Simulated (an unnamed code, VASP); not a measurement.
# Al2SiO5 (Andalusite): VASP beside the unnamed code, part 2 of 2

Aim: how closely do two programs agree when they are given the same cell, functional and k mesh? Of the first pair: The structure shown is the start of the unnamed-code relaxation below; VASP solves that cell, so the two are compared at the walk's first step.

VASP 6.6.1 and the unnamed code.

So far. Step 3 (VASP: single point, r2SCAN, start cell, pair 1): The run ends at a pressure of -2.46 GPa, with forces up to 8.0 eV/Å.

## Step 6: VASP: single point, r2SCAN, relaxed cell, pair 2

Level of this step: r2SCAN; plane waves and PAW (Si, Al, O) (VASP).

The same cell, functional and mesh now go to VASP, with its own data sets.

File INCAR:

```
SYSTEM = Al2SiO5
PREC = Accurate
ENCUT = 660
EDIFF = 1E-06
NELM = 120
ISMEAR = 0
SIGMA = 0.01
LREAL = Auto
ALGO = Normal
METAGGA = R2SCAN
LASPH = .TRUE.
NBANDS = 104
LORBIT = 11
LWAVE = .FALSE.
LCHARG = .FALSE.
ISIF = 2
GGA_COMPAT = .FALSE.
EFERMI = MIDGAP
LMIXTAU = .TRUE.
KPAR = 4
```

File POSCAR:

```
Al2SiO5
1.0
    7.7921184488      0.0000000000      0.0000000000
    0.0000000000      7.8961704710      0.0000000000
    0.0000000000      0.0000000000      5.5582299845
Si Al O
4 8 20
Direct
    0.2538373811      0.7516353773      0.5000000000
    0.7461626189      0.2483646227      0.5000000000
    0.7538373811      0.7483646227      0.0000000000
    0.2461626189      0.2516353773      0.0000000000
    0.6296242271      0.8612062066      0.5000000000
    0.3703757729      0.1387937934      0.5000000000
    0.1296242271      0.6387937934      0.0000000000
    0.8703757729      0.3612062066      0.0000000000
    0.5000000000      0.5000000000      0.7417990384
    0.0000000000      1.0000000000      0.7582009616
    0.5000000000      0.5000000000      0.2582009616
    0.0000000000      1.0000000000      0.2417990384
    0.7298888420      0.3665849109      0.7395940644
    0.2701111580      0.6334150891      0.7395940644
    0.2298888420      0.1334150891      0.7604059356
    0.7701111580      0.8665849109      0.7604059356
    0.2701111580      0.6334150891      0.2604059356
    0.7298888420      0.3665849109      0.2604059356
    0.7701111580      0.8665849109      0.2395940644
    0.2298888420      0.1334150891      0.2395940644
    0.3970837219      0.9001027115      0.5000000000
    0.6029162781      0.0998972885      0.5000000000
    0.8970837219      0.5998972885      0.0000000000
    0.1029162781      0.4001027115      0.0000000000
    0.4247145613      0.3623775067      0.0000000000
    0.5752854387      0.6376224933      0.0000000000
    0.9247145613      0.1376224933      0.5000000000
    0.0752854387      0.8623775067      0.5000000000
    0.4227051310      0.3628636541      0.5000000000
    0.5772948690      0.6371363459      0.5000000000
    0.9227051310      0.1371363459      0.0000000000
    0.0772948690      0.8628636541      0.0000000000
```

File KPOINTS:

```
Automatic mesh
0
Gamma
3 2 3
0 0 0
```

The projector-augmented-wave data sets are Si, Al and O (PBE family, release 64).

Command:

```
$ mpirun -np 4 vasp_std
```

Log:

```text
[banner, memory and clock lines left out]
running    4 mpi-ranks, on    1 nodes
[...]
[... a notice as in an earlier step ...]

 LDA part: xc-table for (None), standard interpolation
 POSCAR, INCAR and KPOINTS ok, starting setup
[...]
entering main loop
       N       E                     dE             d eps       ncg     rms          rms(c)
DAV:   1     0.999921888775E+03    0.99992E+03   -0.98052E+04  1664   0.179E+03
DAV:   2    -0.304780114085E+03   -0.13047E+04   -0.12661E+04  2048   0.359E+02
DAV:   3    -0.388703377197E+03   -0.83923E+02   -0.83470E+02  1984   0.946E+01
DAV:   4    -0.389931158670E+03   -0.12278E+01   -0.12242E+01  2008   0.123E+01
[...]
DAV:  19    -0.312026631716E+03   -0.17892E-04   -0.65292E-06  1896   0.144E-02    0.150E-03
DAV:  20    -0.312026636874E+03   -0.51581E-05   -0.97178E-07  1280   0.540E-03    0.824E-04
DAV:  21    -0.312026637100E+03   -0.22589E-06   -0.33312E-07  1240   0.328E-03
   1 F= -.31202664E+03 E0= -.31202664E+03  d E =0.000000E+00
```

Hardware: 4 MPI ranks of AMD EPYC 7R43 (Zen 3), shared host.

Parts of OUTCAR (step 6):

```text
  Total       -1.1835347     -0.7889046     -0.7278953     -0.0000000      0.0000000      0.0000000
  in kB       -5.5447630     -3.6959533     -3.4101297     -0.0000000      0.0000000      0.0000000
  external PRESSURE =      -4.2169487 kB  Pullay stress =       0.0000000 kB

 POSITION                                       TOTAL-FORCE (eV/Angst)
 -----------------------------------------------------------------------------------
      1.97793      5.93504      2.77911        -0.011747     -0.012081      0.000000
      5.81419      1.96113      2.77911         0.011747      0.012081      0.000000
      5.87399      5.90921      0.00000        -0.011747      0.012081      0.000000
      1.91813      1.98696      0.00000         0.011747     -0.012081      0.000000
      4.90611      6.80023      2.77911         0.013438      0.036210      0.000000
      2.88601      1.09594      2.77911        -0.013438     -0.036210      0.000000
      1.01005      5.04402      0.00000         0.013438     -0.036210      0.000000
      6.78207      2.85215      0.00000        -0.013438      0.036210      0.000000
      3.89606      3.94809      4.12309         0.000000      0.000000      0.052198
      0.00000      0.00000      4.21426         0.000000      0.000000     -0.052198
      3.89606      3.94809      1.43514         0.000000      0.000000     -0.052198
      0.00000      0.00000      1.34397         0.000000      0.000000      0.052198
      5.68738      2.89462      4.11083        -0.015316      0.035204      0.054488
      2.10474      5.00155      4.11083         0.015316     -0.035204      0.054488
[...]
-----------------------------------------------------------------------------------
    total drift:                                0.000000     -0.000000      0.000000

  FREE ENERGIE OF THE ION-ELECTRON SYSTEM (eV)
  ---------------------------------------------------
  free  energy   TOTEN  =      -312.0266371003 eV

  energy  without entropy=     -312.0266371003  energy(sigma->0) =     -312.02663710

[... 1 part as in an earlier step ...]

[... 2 further parts left out ...]
[key lines of the parts left out:]
E-fermi :   6.0775
```

The run ends at a pressure of -0.42 GPa, with forces up to 0.077 eV/Å.

## Step 7: Side by side

What differs besides the data sets and the points named for the pairs above, as far as they apply: the cutoff is 500 eV in the unnamed code and 660 eV in VASP (PREC = Accurate, projectors in real space). Total energies have different zeros and are not compared.

Both answers:

| quantity | unnamed code | VASP | difference |
| --- | --- | --- | --- |
| pressure (GPa) | -0.01 | -0.42 | +0.41 |
| gap on the k mesh (eV) | 5.673 | 5.675 | -0.002 |

Forces on 7 of the 32 atoms, those with the largest forces and the largest differences (eV/Å; atoms numbered as in POSCAR):

| atom | unnamed code x, y, z | VASP x, y, z |
| --- | --- | --- |
| O21 | 0.005, 0.000, 0.000 | 0.058, 0.051, 0.000 |
| O22 | -0.005, 0.000, 0.000 | -0.058, -0.051, 0.000 |
| O23 | 0.005, 0.000, 0.000 | 0.058, -0.051, 0.000 |
| O24 | -0.005, 0.000, 0.000 | -0.058, 0.051, 0.000 |
| O25 | 0.003, 0.007, 0.000 | 0.040, 0.059, 0.000 |
| O26 | -0.003, -0.007, 0.000 | -0.040, -0.059, 0.000 |
| O27 | 0.003, -0.007, 0.000 | 0.040, -0.059, 0.000 |

The forces differ by 30 meV/Å r.m.s., where the r.m.s. force is 0.004 eV/Å in the unnamed code and 0.032 eV/Å in VASP: the atoms lie near their places of rest in the unnamed code, so a percentage would say little (all taken over all components). A gap on the mesh is an upper bound, since the band edges may lie between its points.

## Step 8: What came out

| Item | Value |
| --- | --- |
| r.m.s. force difference (single point, r2SCAN, start cell, pair 1) | 1.7 % of the r.m.s. force |
| r.m.s. force difference (single point, r2SCAN, relaxed cell, pair 2) | 30 meV/Å |

What this shows: The r.m.s. force difference is 30 meV/Å (single point, r2SCAN, relaxed cell, pair 2), beyond the 12 meV/Å picked in this series as the mark of a large difference. What causes the difference of the single point, r2SCAN, relaxed cell, pair 2 pair stays open here. How closely two codes agree says nothing of how well the functional describes the real material.

[Lines on the potential files, build, host, timing and source positions are cut from VASP's logs without a mark.]

[Logs are printed without paths, hosts, clocks, repeated set-up lines and the standing remarks that a program may print on its own settings, such as how far it seeks lower states.]

[Hosts, paths, dates, database ids (printed as entryN), source tags and the programs' standing remarks are cut or masked in the printed files.]

[VASP runs that did not converge can be left out without a line of their own.]
